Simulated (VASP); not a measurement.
# RbLuS2 (R-3m) in VASP: single point with r2SCAN

Aim: the single point of RbLuS2 with r2SCAN.

Program: VASP 6.6.1. These are calculated values, not measurements. Logs are shortened: lines on timing, memory, paths and dates and some standing lists are left out, and cuts for length are marked.

## 1. The cell of the first run

Symmetry: R-3m, No. 166, trigonal system. Conventional cell: a = 3.991 Å, b = 3.991 Å, c = 22.838 Å, α = 90.00°, β = 90.00°, γ = 120.00°. Rb (site symmetry -3m) has 6 S at 3.29 Å and 6 Rb at 3.99 Å and 6 Lu at 4.45 Å within 4.5 Å. Lu (site symmetry -3m) has 6 S at 2.72 Å within 3.6 Å. Within 3.8 Å of S (site symmetry 3m) lie 3 Lu at 2.72 Å and 3 Rb at 3.29 Å and 3 S at 3.71 Å.

## 2. Single point, r2SCAN

File POSCAR:

```
RbLuS2
1.0
    1.9955000000      1.1521000000      7.6126700000
   -1.9955000000      1.1521000000      7.6126700000
    0.0000000000     -2.3042000000      7.6126700000
Rb Lu S
1 1 2
Direct
    0.0000000000      0.0000000000      0.0000000000
    0.5000000000      0.5000000000      0.5000000000
    0.2303000000      0.2303000000      0.2303000000
    0.7697000000      0.7697000000      0.7697000000
```

File INCAR.step1:

```
PREC     = Accurate       # precision mode
ENCUT    = 520            # plane-wave cutoff, eV
ISMEAR   = 0              # smearing method
SIGMA    = 0.01           # smearing width, eV
LREAL    = F              # projectors in reciprocal space
LASPH    = T              # aspherical terms in the spheres
NELM     = 100            # most SCF steps
NBANDS   = 31             # bands
GGA      = PE             # functional
ALGO     = Normal         # electronic algorithm
EDIFF    = 1E-4           # SCF threshold, eV
LWAVE    = T              # write WAVECAR
LCHARG   = F              # write CHGCAR
```

File INCAR.step2:

```
PREC     = Accurate       # precision mode
ENCUT    = 520            # plane-wave cutoff, eV
EDIFF    = 1E-6           # SCF threshold, eV
ISMEAR   = 0              # smearing method
SIGMA    = 0.01           # smearing width, eV
LREAL    = F              # projectors in reciprocal space
LASPH    = T              # aspherical terms in the spheres
NELM     = 100            # most SCF steps
ALGO     = Normal         # electronic algorithm
ISIF     = 2              # what is computed and relaxed
LWAVE    = F              # write WAVECAR
LCHARG   = T              # write CHGCAR
METAGGA  = R2SCAN         # meta-GGA
LMIXTAU  = T            
LELF     = T              # ELF
LVHAR    = T            
NBANDS   = 31             # bands
ISTART   = 1
```

File KPOINTS:

```
Automatic mesh
0
Gamma
  5 5 5
```

Potentials or basis: VASP PAW PBE potentials, release 64 (Rb_sv, Lu, S).

The run is started by

```
$ cat potpaw_PBE.64/Rb_sv/POTCAR potpaw_PBE.64/Lu/POTCAR potpaw_PBE.64/S/POTCAR > POTCAR
$ cp INCAR.step1 INCAR
$ mpirun -np 1 vasp_std > vasp.out
$ cp INCAR.step2 INCAR
$ mpirun -np 1 vasp_std > vasp.out
```

OUTCAR:

```text
PREC = Accurate
   ENCUT = 520
   EDIFF = 1E-6
   ISMEAR = 0
   LREAL = F
   LASPH = T
   NELM = 100
   ISIF = 2
   METAGGA = R2SCAN
   ISTART = 1

 ion  position               nearest neighbor table
   1  0.000  0.000  0.000-   4 3.29   3 3.29   4 3.29   4 3.29   3 3.29   3 3.29   2 4.45   2 4.45
                             2 4.45   2 4.45   2 4.45   2 4.45
   2  0.500  0.500  0.500-   3 2.72   4 2.72   3 2.72   3 2.72   4 2.72   4 2.72   1 4.45   1 4.45
                             1 4.45   1 4.45   1 4.45   1 4.45
   3  0.230  0.230  0.230-   2 2.72   2 2.72   2 2.72   1 3.29   1 3.29   1 3.29
   4  0.770  0.770  0.770-   2 2.72   2 2.72   2 2.72   1 3.29   1 3.29   1 3.29

  LATTYP: Found a trigonal (rhomboedric) cell.
 ALAT       =     7.9537474934
 COS(alpha) =     0.8741103978

  Lattice vectors:

 A1 = (   1.9955000000,   1.1521000000,   7.6126700000)
 A2 = (  -1.9955000000,   1.1521000000,   7.6126700000)
 A3 = (   0.0000000000,  -2.3042000000,   7.6126700000)

Analysis of symmetry for initial positions (statically):
=====================================================================
 Subroutine PRICEL returns:
 Original cell was already a primitive cell.

 Routine SETGRP: Setting up the symmetry group for a
 trigonal (rhombohedral) supercell.

 Subroutine GETGRP returns: Found 12 space group operations
 (whereof 12 operations were pure point group operations)
 out of a pool of 12 trial point group operations.

The static configuration has the point symmetry D_3d.

Analysis of symmetry for dynamics (positions and initial velocities):
=====================================================================
 Subroutine PRICEL returns:
 Original cell was already a primitive cell.

 Routine SETGRP: Setting up the symmetry group for a
 trigonal (rhombohedral) supercell.

 Subroutine GETGRP returns: Found 12 space group operations
 (whereof 12 operations were pure point group operations)
 out of a pool of 12 trial point group operations.

The dynamic configuration has the point symmetry D_3d.

 Subroutine INISYM returns: Found 12 space group operations
 (whereof 12 operations are pure point group operations),
 and found     1 'primitive' translations

----------------------------------------------------------------------------------------

                                     Primitive cell

  volume of cell :     105.0099

  direct lattice vectors                    reciprocal lattice vectors
     1.995500000  1.152100000  7.612670000     0.250563768  0.144663368  0.043786652
    -1.995500000  1.152100000  7.612670000    -0.250563768  0.144663368  0.043786652
     0.000000000 -2.304200000  7.612670000     0.000000000 -0.289326737  0.043786652

  length of vectors
     7.953747493  7.953747493  7.953746423     0.292620852  0.292620852  0.292621311

  position of ions in fractional coordinates (direct lattice)
     0.000000000  0.000000000  0.000000000
     0.500000000  0.500000000  0.500000000
     0.230300000  0.230300000  0.230300000
     0.769700000  0.769700000  0.769700000

  ion indices of the primitive-cell ions
   primitive index   ion index
                 1           1
                 2           2
                 3           3
                 4           4

----------------------------------------------------------------------------------------

 KPOINTS: Automatic mesh

Automatic generation of k-mesh.
 Grid dimensions read from file:
 generate k-points for:    5    5    5

 Generating k-lattice:

  Cartesian coordinates                     Fractional coordinates (reciprocal lattice)
     0.050112754  0.028932674  0.008757330     0.200000000  0.000000000  0.000000000
    -0.050112754  0.028932674  0.008757330     0.000000000  0.200000000  0.000000000
     0.000000000 -0.057865347  0.008757330     0.000000000  0.000000000  0.200000000

  Length of vectors
     0.058524170  0.058524170  0.058524262

  Shift w.r.t. Gamma in fractional coordinates (k-lattice)
     0.000000000  0.000000000  0.000000000

 Subroutine IBZKPT returns following result:
 ===========================================

 Found     19 irreducible k-points:

 Following reciprocal coordinates:
            Coordinates               Weight
  0.000000  0.000000  0.000000      1.000000
  0.200000  0.000000  0.000000      6.000000
  0.400000  0.000000  0.000000      6.000000
  0.200000  0.200000  0.000000      6.000000
  0.400000  0.200000 -0.000000     12.000000
 -0.400000  0.200000  0.000000     12.000000
[... 11 lines left out ...]
  0.400000  0.400000  0.400000      2.000000
 -0.400000  0.400000  0.400000      6.000000
   k-points           NKPTS =     19   k-points in BZ     NKDIM =     19   number of bands    NBANDS=     31
   number of dos      NEDOS =    301   number of ions     NIONS =      4
   total plane-waves  NPLWV = 216000
   dimension x,y,z NGX =    60 NGY =   60 NGZ =   60
   dimension x,y,z NGXF=   120 NGYF=  120 NGZF=  120
   ions per type =               1   1   2
   NGX,Y,Z   is equivalent  to a cutoff of  12.54, 12.54, 12.54 a.u.
   NGXF,Y,Z  is equivalent  to a cutoff of  25.08, 25.08, 25.08 a.u.
 SYSTEM =  unknown system
   PREC   = accura    normal or accurate (medium, high low for compatibility)
   ISTART =      1    job   : 0-new  1-cont  2-samecut
   ICHARG =      0    charge: 1-file 2-atom 10-const
   ISPIN  =      1    spin polarized calculation?
   LNONCOLLINEAR =      F non collinear calculations
   LSORBIT =      F    spin-orbit coupling
   LASPH  =      T    aspherical Exc in radial PAW
   ENCUT  =  520.0 eV  38.22 Ry    6.18 a.u.  14.79 14.79 14.79*2*pi/ulx,y,z
   NELM   =    100;   NELMIN=  2; NELMDL=  0     # of ELM steps
   EDIFF  = 0.1E-05   stopping-criterion for ELM
   LREAL  =      F    real-space projection
   EDIFFG = 0.1E-04   stopping-criterion for IOM
   NSW    =      0    number of steps for IOM
   IBRION =     -1    ionic relax: 0-MD 1-quasi-New 2-CG
   NFREE  =      0    steps in history (QN), initial steepest desc. (CG)
   ISIF   =      2    stress and relaxation
   ISYM   =      2    0-nonsym 1-usesym 2-fastsym
   POTIM  = 0.5000    time-step for ionic-motion
   TEBEG  =    0.0;   TEEND  =   0.0 temperature during run
   PSTRESS=    0.0 pullay stress
   NELECT =      46.0000    total number of electrons
   NUPDOWN=      -1.0000    fix difference up-down
   EMIN   =  10.00;   EMAX   =-10.00  energy-range for DOS
   EFERMI =   0.00;   METHOD = LEGACY
   ISMEAR =     0;   SIGMA  =   0.01  broadening in eV -4-tet -1-fermi 0-gaus
   EFERMI_NEDOS =   21; number of points for ismear=-14 and -15
   IALGO  =     38    algorithm
   IMIX   =      4    mixing-type and parameters
     AMIX     =   0.40;   BMIX     =  1.00
     AMIX_MAG =   1.60;   BMIX_MAG =  1.00
  volume/ion in A,a.u.               =      26.25       177.16
  Fermi-wavevector in a.u.,A,eV,Ry     =   1.243323  2.349540 21.032603  1.545853
  Thomas-Fermi vector in A             =   2.377639
   LORBIT       =      0    0 simple, 1 ext, 2 COOP (PROOUT), +10 PAW based schemes
   METAGGA = R2SCAN    functional components
   LHFCALC =     F    Hartree Fock is set to
   AEXX    =    0.0000 exact exchange contribution
   IVDW    =     0    specifies the selected vdW correction
   LEPSILON=     F    determine dielectric tensor
   LRPA    =     F    only Hartree local field effects (RPA)
 non-spin polarized calculation
 Gauss-broadening in eV      SIGMA  =   0.01
  energy-cutoff  :      520.00
  volume of cell :      105.01
 maximum number of plane-waves:      2851
   NGX = 29   NGY = 29   NGZ = 29

 number of electron      46.0000005 magnetization

 Free energy of the ion-electron system (eV)
  ---------------------------------------------------
  ext. energy  EPLUGINS =         0.00000000
  ---------------------------------------------------
  free energy    TOTEN  =       -76.41325726 eV

  energy without entropy =      -76.41325726  energy(sigma->0) =      -76.41325726

 E-fermi :   1.7199     XC(G=0):  -9.7676

 val. band max:        1.5031520827   @ k =   0.0000   0.0000   0.0000
 cond. band min:       4.2989003514   @ k =  -0.4000  -0.4000   0.2000
 fundamental gap:      2.7957482688
 Fermi energy:         1.7198973108

 k-point     1 :       0.0000    0.0000    0.0000
  band No.  band energies     occupation
      1     -55.1061      2.00000
      2     -25.3572      2.00000
      3     -25.1681      2.00000
      4     -25.0518      2.00000
      5     -25.0518      2.00000
      6     -10.6421      2.00000
[... 23 lines left out ...]
     30       7.6986      0.00000
     31       8.5833      0.00000

 k-point     2 :       0.2000    0.0000    0.0000
  band No.  band energies     occupation
      1     -55.1052      2.00000
      2     -25.3366      2.00000
      3     -25.1594      2.00000
      4     -25.0919      2.00000
      5     -25.0605      2.00000
      6     -10.4347      2.00000
[... 23 lines left out ...]
     30       8.0863      0.00000
     31       9.3034      0.00000

 k-point     3 :       0.4000    0.0000    0.0000
  band No.  band energies     occupation
      1     -55.1037      2.00000
      2     -25.3030      2.00000
      3     -25.1581      2.00000
      4     -25.1430      2.00000
      5     -25.0745      2.00000
      6     -10.2271      2.00000
[... 23 lines left out ...]
     30       8.8727      0.00000
     31       9.3479      0.00000

 k-point     4 :       0.2000    0.2000    0.0000
  band No.  band energies     occupation
      1     -55.1052      2.00000
      2     -25.3368      2.00000
      3     -25.1593      2.00000
      4     -25.0920      2.00000
      5     -25.0604      2.00000
      6     -10.4895      2.00000
[... 23 lines left out ...]
     30       8.2360      0.00000
     31       9.3897      0.00000

 k-point     5 :       0.4000    0.2000   -0.0000
  band No.  band energies     occupation
      1     -55.1040      2.00000
      2     -25.3094      2.00000
      3     -25.1481      2.00000
      4     -25.1332      2.00000
      5     -25.0825      2.00000
      6     -10.1801      2.00000
[... 23 lines left out ...]
     30       8.7042      0.00000
     31       9.4886      0.00000
[... 372 lines left out ...]
     30       9.0361      0.00000
     31       9.4897      0.00000

 k-point    17 :      -0.4000   -0.4000    0.2000
  band No.  band energies     occupation
      1     -55.1037      2.00000
      2     -25.3028      2.00000
      3     -25.1584      2.00000
      4     -25.1430      2.00000
      5     -25.0745      2.00000
      6     -10.0977      2.00000
[... 23 lines left out ...]
     30       8.5946      0.00000
     31       9.1574      0.00000

 k-point    18 :       0.4000    0.4000    0.4000
  band No.  band energies     occupation
      1     -55.1061      2.00000
      2     -25.3590      2.00000
      3     -25.1662      2.00000
      4     -25.0518      2.00000
      5     -25.0517      2.00000
      6     -10.8691      2.00000
[... 23 lines left out ...]
     30       8.2772      0.00000
     31       8.4843      0.00000

 k-point    19 :      -0.4000    0.4000    0.4000
  band No.  band energies     occupation
      1     -55.1052      2.00000
      2     -25.3378      2.00000
      3     -25.1580      2.00000
      4     -25.0920      2.00000
      5     -25.0605      2.00000
      6     -10.5926      2.00000
[... 23 lines left out ...]
     30       8.3267      0.00000
     31       8.8694      0.00000

------------------------ aborting loop because EDIFF is reached ----------------------------------------

  FORCE on cell =-STRESS in cart. coord.  units (eV):
  Direction    XX          YY          ZZ          XY          YZ          ZX
  --------------------------------------------------------------------------------------
  -------------------------------------------------------------------------------------
  Total       -0.2216577     -0.2216568     -0.0303233      0.0000000      0.0000000      0.0000000
  in kB       -3.3819197     -3.3819053     -0.4626544      0.0000000      0.0000000      0.0000000
  external PRESSURE =      -2.4088265 kB  Pullay stress =       0.0000000 kB

 VOLUME and BASIS-vectors are now :
 -----------------------------------------------------------------------------
  energy-cutoff  :      520.00
  volume of cell :      105.01
      direct lattice vectors                 reciprocal lattice vectors
     1.995500000  1.152100000  7.612670000     0.250563768  0.144663368  0.043786652
    -1.995500000  1.152100000  7.612670000    -0.250563768  0.144663368  0.043786652
     0.000000000 -2.304200000  7.612670000     0.000000000 -0.289326737  0.043786652

 POSITION                                       TOTAL-FORCE (eV/Angst)
 -----------------------------------------------------------------------------------
      0.00000      0.00000      0.00000         0.000000     -0.000000     -0.000000
      0.00000      0.00000     11.41900         0.000000     -0.000000     -0.000000
      0.00000      0.00000      5.25959         0.000000     -0.000000     -0.106505
      0.00000      0.00000     17.57842         0.000000      0.000000      0.106505
 -----------------------------------------------------------------------------------
    total drift:                               -0.000000      0.000000      0.000000

  FREE ENERGIE OF THE ION-ELECTRON SYSTEM (eV)
  ---------------------------------------------------
  free  energy   TOTEN  =       -76.4132572575 eV

  energy  without entropy=      -76.4132572575  energy(sigma->0) =      -76.41325726
```

It took 10 min on 1 thread of Intel Xeon Platinum 8375C at 2.90GHz (Ice Lake), shared host; peak memory 0.6 GiB.

What came out:

| Property | Result |
| --- | --- |
| Free energy | -76.4133 eV |
| Pressure | -0.2 GPa |
| Largest force | 0.107 eV/Å |
| Band gap on the k mesh | 2.80 eV (least direct gap 3.49 eV) |

Forces on the atoms (eV/Å):
```
Rb   0.000  0.000  0.000
Lu   0.000  0.000  0.000
S    0.000  0.000 -0.107
S    0.000  0.000  0.107
```

Stress tensor (GPa, compression positive):
```
-0.34  0.00  0.00
 0.00 -0.34  0.00
 0.00  0.00 -0.05
```

Levels at points of the mesh, in eV from the valence-band top:
| k point | band 19 | band 20 | band 21 | band 22 | band 23 | band 24 | band 25 | band 26 | band 27 | band 28 |
| --- | --- | --- | --- | --- | --- | --- | --- | --- | --- | --- |
| (0.00, 0.00, 0.00) | -1.70 | -1.70 | -0.25 | 0.00 | 0.00 | 3.75 | 4.19 | 4.19 | 4.26 | 6.11 |

Caveat: the PAW data sets were made with another functional, which shifts forces and pressure a little; spin-orbit coupling is left out, which moves the levels of the heavy elements; an odd mesh through Γ misses points on the zone boundary, where band edges can lie.
